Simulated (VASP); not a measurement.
# Ga16As15H (a cell with a defect) in VASP: single point with PBE

Aim: the single point of Ga16As15H (a cell with a defect) with PBE.

Program: VASP 6.6.1. These are calculated values, not measurements. Logs are shortened: lines on timing, memory, paths and dates and some standing lists are left out, and cuts for length are marked.

## 1. The cell of the first run

The cell holds a defect, 32 atoms: a = 9.812 Å, b = 9.812 Å, c = 9.812 Å, α = 109.47°, β = 109.47°, γ = 109.47°.

## 2. Single point, PBE, collinear spin

INCAR reads:

```
PREC     = Accurate       # precision mode
ENCUT    = 400            # plane-wave cutoff, eV
EDIFF    = 1E-6           # SCF threshold, eV
ISMEAR   = 0              # smearing method
SIGMA    = 0.01           # smearing width, eV
LREAL    = Auto         
LASPH    = T              # aspherical terms in the spheres
NELM     = 200            # most SCF steps
ALGO     = Normal         # electronic algorithm
ISIF     = 2              # what is computed and relaxed
LWAVE    = F              # write WAVECAR
LCHARG   = T              # write CHGCAR
ISPIN    = 2              # spin polarisation
MAGMOM   = 0.08 0 0.01 0 0 0.01 0.01 0 0 0.01 0 0.01 0 0 0.01 0.01 0.03 0 0 0.03 0 0 0.02 0.01 0.01 0.01 0.01 0.05 0.02 0.02 0.02 0.01 # initial moments
LORBIT   = 11             # projections on sites
NUPDOWN  = 1.0            # fixed moment
GGA      = PE             # functional
LELF     = T              # ELF
LVHAR    = T            
NELECT   = 285.0        
NBANDS   = 168            # bands
GGA_COMPAT= F
```

KPOINTS reads:

```
Automatic mesh
0
Gamma
  1 1 1
  0.25 0.25 0.25
```

POSCAR reads:

```
Ga16As15H
1.0
   -5.6649742000      5.6649742000     -5.6649742000
    5.6649742000      5.6649742000      5.6649742000
    5.6649742000     -5.6649742000     -5.6649742000
Ga As H
16 15 1
Direct
    0.0358946331      0.0298282238      0.0282093775
    0.0052217615      0.2532728721      0.7567834724
   -0.0162737986      0.5015839146      0.5004911982
    0.0051512026      0.7578223046      0.2521066291
    0.2479185946      0.0062830675      0.7385583159
    0.2465096176      0.2918886786      0.4676570058
    0.2458336206      0.4673471492      0.2907044267
    0.2480179311      0.7396834669      0.0053057755
    0.4942609215      0.0046718712      0.4993186258
    0.4829413997      0.2295085597      0.2286618812
    0.4941301285      0.5004288776      0.0038701323
    0.5052215808      0.7620284920      0.7609867971
    0.7553530045      0.0041959069      0.2536942495
    0.7551537694      0.2548691052      0.0032206364
    0.7445955356      0.5032564932      0.7515830939
    0.7440792484      0.7523845978      0.5019669759
    0.0008249337      0.0007488653      0.7519882554
    0.0006962753      0.2590076933      0.5054221960
    0.0006707771      0.5064501795      0.2578843446
    0.0010866652      0.7536927879     -0.0001589555
    0.2485286979      0.0268685066      0.4887161727
    0.2483366389      0.4897830172      0.0260539722
    0.2440288992      0.7529466534      0.7518820902
    0.5022800087     -0.0063091904      0.2490874165
    0.5020213489      0.2500629975     -0.0073208839
    0.4950556962      0.5056824269      0.7535561732
    0.4944173054      0.7538706772      0.5042120434
    0.7634400583      0.0102238557      0.0090518376
    0.7513925792      0.2532661408      0.7506203603
    0.7248573803      0.4917741491      0.4907741960
    0.7513731029      0.7516495974      0.2522265457
    0.2849259453      0.1687366268      0.1681172874
```

Potentials or basis: VASP PAW PBE potentials, release 64 (Ga_d, As, H).

Command:

```console
$ cat potpaw_PBE.64/Ga_d/POTCAR potpaw_PBE.64/As/POTCAR potpaw_PBE.64/H/POTCAR > POTCAR
$ mpirun -np 1 vasp_std > vasp.out
```

OUTCAR:

```text
PREC = Accurate
   ENCUT = 400
   EDIFF = 1E-6
   ISMEAR = 0
   LREAL = Auto
   LASPH = T
   NELM = 200
   ISIF = 2
   ISPIN = 2
   LORBIT = 11
   NUPDOWN = 1.0
   GGA = PE
   NELECT = 285.0

 ion  position               nearest neighbor table
   1  0.036  0.030  0.028-  17 2.52  20 2.52  28 2.55
   2  0.005  0.253  0.757-  17 2.45  22 2.47  29 2.47  18 2.47
   3  0.984  0.502  0.500-  18 2.46  19 2.46  30 2.48  23 2.50
   4  0.005  0.758  0.252-  20 2.45  21 2.47  31 2.47  19 2.47
   5  0.248  0.006  0.739-  17 2.46  25 2.46  23 2.52  21 2.53
   6  0.247  0.292  0.468-  18 2.49  26 2.51  21 2.68   7 2.82
   7  0.246  0.467  0.291-  19 2.49  27 2.52  22 2.69   6 2.82
[... 22 lines left out ...]
  30  0.725  0.492  0.491-  15 2.46  16 2.46   3 2.48  10 2.51
  31  0.751  0.752  0.252-  13 2.46   4 2.47  16 2.47  11 2.48
  32  0.285  0.169  0.168-  10 1.64

  LATTYP: Found a body centered cubic cell.
 ALAT       =    11.3299484000

  Lattice vectors:

 A1 = (  -5.6649742000,   5.6649742000,  -5.6649742000)
 A2 = (   5.6649742000,   5.6649742000,   5.6649742000)
 A3 = (   5.6649742000,  -5.6649742000,  -5.6649742000)

Analysis of symmetry for initial positions (statically):
=====================================================================
 Subroutine PRICEL returns:
 Original cell was already a primitive cell.

 Routine SETGRP: Setting up the symmetry group for a
 body centered cubic supercell.

 Subroutine GETGRP returns: Found  1 space group operations
 (whereof  1 operations were pure point group operations)
 out of a pool of 48 trial point group operations.

The static configuration has the point symmetry C_1 .

Analysis of symmetry for dynamics (positions and initial velocities):
=====================================================================
 Subroutine PRICEL returns:
 Original cell was already a primitive cell.

 Routine SETGRP: Setting up the symmetry group for a
 body centered cubic supercell.

 Subroutine GETGRP returns: Found  1 space group operations
 (whereof  1 operations were pure point group operations)
 out of a pool of 48 trial point group operations.

The dynamic configuration has the point symmetry C_1 .

Analysis of structural, dynamic, and magnetic symmetry:
=====================================================================
 Subroutine PRICEL returns:
 Original cell was already a primitive cell.

[... 183 lines left out ...]

 Free energy of the ion-electron system (eV)
  ---------------------------------------------------
  ext. energy  EPLUGINS =         0.00000000
  ---------------------------------------------------
  free energy    TOTEN  =      -121.79813087 eV

  energy without entropy =     -121.79813087  energy(sigma->0) =     -121.79813087

 E-fermi :   3.4639     XC(G=0):  -9.4819

 val. band max:        4.3318656629   @ k =   0.2500   0.2500   0.2500
 cond. band min:       4.5858474263   @ k =   0.2500   0.2500   0.2500
 fundamental gap:      0.2539817634
 Fermi energy:         4.3989073131

 spin component 1

 k-point     1 :       0.2500    0.2500    0.2500
  band No.  band energies     occupation
      1     -11.2526      1.00000
      2     -11.2477      1.00000
      3     -11.2449      1.00000
      4     -11.2422      1.00000
      5     -11.2419      1.00000
      6     -11.2346      1.00000
[... 146 lines left out ...]
    153       5.8767      0.00000
    154       5.9302      0.00000
 Fermi energy:         3.4639050855

 spin component 2

 k-point     1 :       0.2500    0.2500    0.2500
  band No.  band energies     occupation
      1     -11.2495      1.00000
      2     -11.2450      1.00000
      3     -11.2413      1.00000
      4     -11.2391      1.00000
      5     -11.2385      1.00000
      6     -11.2314      1.00000
[... 146 lines left out ...]
    153       5.9039      0.00000
    154       5.9648      0.00000
 [bands above 154 left out]

------------------------ aborting loop because EDIFF is reached ----------------------------------------

  FORCE on cell =-STRESS in cart. coord.  units (eV):
  Direction    XX          YY          ZZ          XY          YZ          ZX
  --------------------------------------------------------------------------------------
  -------------------------------------------------------------------------------------
  Total       21.4790735     12.7856620     12.8595232     -1.7917909     -4.5492573      1.7416435
  in kB       47.3230063     28.1695560     28.3322880     -3.9476998    -10.0229897      3.8372143
  external PRESSURE =      34.6082834 kB  Pullay stress =       0.0000000 kB

 VOLUME and BASIS-vectors are now :
 -----------------------------------------------------------------------------
  energy-cutoff  :      400.00
  volume of cell :      727.20
      direct lattice vectors                 reciprocal lattice vectors
    -5.664974200  5.664974200 -5.664974200     0.000000000  0.088261655 -0.088261655
     5.664974200  5.664974200  5.664974200     0.088261655  0.088261655  0.000000000
     5.664974200 -5.664974200 -5.664974200     0.088261655  0.000000000 -0.088261655

 POSITION                                       TOTAL-FORCE (eV/Angst)
 -----------------------------------------------------------------------------------
      0.12544      0.21251     -0.19417         0.000548     -0.005217      0.001743
      5.69236     -2.82279     -2.88196         0.002223      0.001598     -0.002184
      0.10395      5.57897     -5.56659         0.003865     -0.004463      0.007278
      5.69204      2.89405      2.83568        -0.001458      0.004585     -0.000354
      2.81505     -2.74387     -5.55277        -0.005436     -0.002187      0.004041
      2.90634      0.40075     -2.39219        -0.017332     -0.002729      0.000417
[... 24 lines left out ...]
      1.43042      7.08573     -1.42729         0.007047     -0.000868     -0.003015
      0.29417      1.61761     -1.61059        -0.001446      0.010102     -0.006632
 -----------------------------------------------------------------------------------
    total drift:                                0.021761      0.017925     -0.021246

  FREE ENERGIE OF THE ION-ELECTRON SYSTEM (eV)
  ---------------------------------------------------
  free  energy   TOTEN  =      -121.7981308655 eV

  energy  without entropy=     -121.7981308655  energy(sigma->0) =     -121.79813087

 total charge

# of ion       s       p       d       tot
------------------------------------------
    1        0.964   0.640   9.973  11.578
    2        0.875   0.800   9.994  11.668
    3        0.877   0.795   9.992  11.664
    4        0.875   0.799   9.994  11.668
    5        0.876   0.767   9.988  11.632
    6        0.931   0.637   9.968  11.536
[... 24 lines left out ...]
   31        1.203   1.611   0.029   2.843
   32        0.532   0.013   0.000   0.544
--------------------------------------------------
tot         32.876  36.247 160.248 229.371

 magnetization (x)

# of ion       s       p       d       tot
------------------------------------------
    1        0.119   0.069  -0.001   0.187
    2       -0.000   0.002   0.000   0.002
    3        0.003   0.005   0.001   0.008
    4       -0.000   0.002   0.000   0.002
    5        0.001  -0.000   0.001   0.001
    6        0.002   0.005   0.002   0.009
[... 24 lines left out ...]
   31        0.004   0.014   0.000   0.018
   32       -0.002   0.004   0.000   0.002
--------------------------------------------------
tot          0.219   0.345   0.025   0.589
```

OSZICAR:

```text
N       E                     dE             d eps       ncg     rms          rms(c)
DAV:   1     0.302297618708E+04    0.30230E+04   -0.10019E+05   696   0.205E+03
DAV:   2     0.571917789617E+03   -0.24511E+04   -0.23795E+04   688   0.592E+02
DAV:   3    -0.499301775573E+02   -0.62185E+03   -0.57732E+03   800   0.203E+02
DAV:   4    -0.121327405466E+03   -0.71397E+02   -0.69468E+02   832   0.642E+01
DAV:   5    -0.124699105326E+03   -0.33717E+01   -0.33524E+01   800   0.156E+01    0.118E+01
DAV:   6    -0.122075570491E+03    0.26235E+01   -0.57535E+00   936   0.128E+01    0.661E+00
DAV:   7    -0.121753739136E+03    0.32183E+00   -0.39090E+00   736   0.584E+00    0.214E+00
DAV:   8    -0.121772534480E+03   -0.18795E-01   -0.63589E-01   784   0.700E+00    0.117E+00
DAV:   9    -0.121793909389E+03   -0.21375E-01   -0.15398E-01   784   0.197E+00    0.457E-01
DAV:  10    -0.121795700651E+03   -0.17913E-02   -0.31915E-02   800   0.125E+00    0.185E-01
DAV:  11    -0.121797239950E+03   -0.15393E-02   -0.74230E-03   784   0.680E-01    0.926E-02
DAV:  12    -0.121797897254E+03   -0.65730E-03   -0.23774E-03   800   0.452E-01    0.460E-02
DAV:  13    -0.121798069033E+03   -0.17178E-03   -0.80096E-04   808   0.234E-01    0.264E-02
DAV:  14    -0.121798108604E+03   -0.39572E-04   -0.36614E-04   784   0.146E-01    0.106E-02
DAV:  15    -0.121798122460E+03   -0.13856E-04   -0.13167E-04   752   0.931E-02    0.540E-03
DAV:  16    -0.121798127866E+03   -0.54060E-05   -0.55741E-05   800   0.486E-02    0.328E-03
DAV:  17    -0.121798130072E+03   -0.22054E-05   -0.20127E-05   584   0.250E-02    0.239E-03
DAV:  18    -0.121798130866E+03   -0.79392E-06   -0.61439E-06   528   0.154E-02
   1 F= -.12179813E+03 E0= -.12179813E+03  d E =-.184928E-16  mag=     1.0000
```

Wall time 17 min (1 thread of Intel Xeon 8259CL, shared host); peak memory 0.81 GiB.

What came out:

| Property | Result |
| --- | --- |
| Free energy | -121.7981 eV |
| Largest force | 0.018 eV/Å |
| Net moment | 1.00 μB per cell |
| Site moments | Ga +0.19, +0.00, +0.01, +0.07, +0.02 (each value once); As +0.03, +0.00, +0.02, +0.01, +0.05 (each value once); H +0.00 μB |
| Valence electrons inside the program's atomic spheres | Ga 11.58, 11.67, 11.66, 11.63, 11.54, 11.53, 11.70, 11.69 (each value once); As 2.84, 2.85, 2.80, 2.81, 2.86, 2.83 (each value once); H 0.54 |

Forces on the atoms (eV/Å):
```
Ga   0.001 -0.005  0.002
Ga   0.002  0.002 -0.002
Ga   0.004 -0.004  0.007
Ga  -0.001  0.005  0.000
Ga  -0.005 -0.002  0.004
Ga  -0.017 -0.003  0.000
Ga  -0.016  0.005  0.003
Ga  -0.001 -0.006  0.005
Ga   0.005 -0.006  0.003
Ga   0.005 -0.007  0.011
Ga   0.006 -0.007  0.006
Ga   0.004 -0.002  0.004
Ga  -0.001  0.005 -0.002
Ga  -0.006  0.003 -0.005
Ga   0.000 -0.004  0.006
Ga  -0.005 -0.003 -0.001
As   0.005  0.000 -0.006
As   0.007 -0.006 -0.002
As   0.010  0.001  0.003
As  -0.003  0.006 -0.001
As   0.008  0.000  0.003
As  -0.002 -0.003 -0.009
As   0.002  0.005 -0.003
As  -0.012  0.001 -0.010
As   0.003  0.003 -0.005
As  -0.004  0.004  0.001
As   0.001  0.007 -0.001
As  -0.008  0.001 -0.003
As   0.004  0.000 -0.001
As   0.007  0.003  0.002
As   0.007 -0.001 -0.003
H   -0.001  0.010 -0.007
```

Caveat: the k points lie up to 0.78 Å⁻¹ apart; the cell carries a net charge on a neutralising background, which shifts energy and pressure; the cell is charged against a uniform background, so pressure and absolute levels hang on convention; the total moment is fixed, so each spin has its own Fermi level.
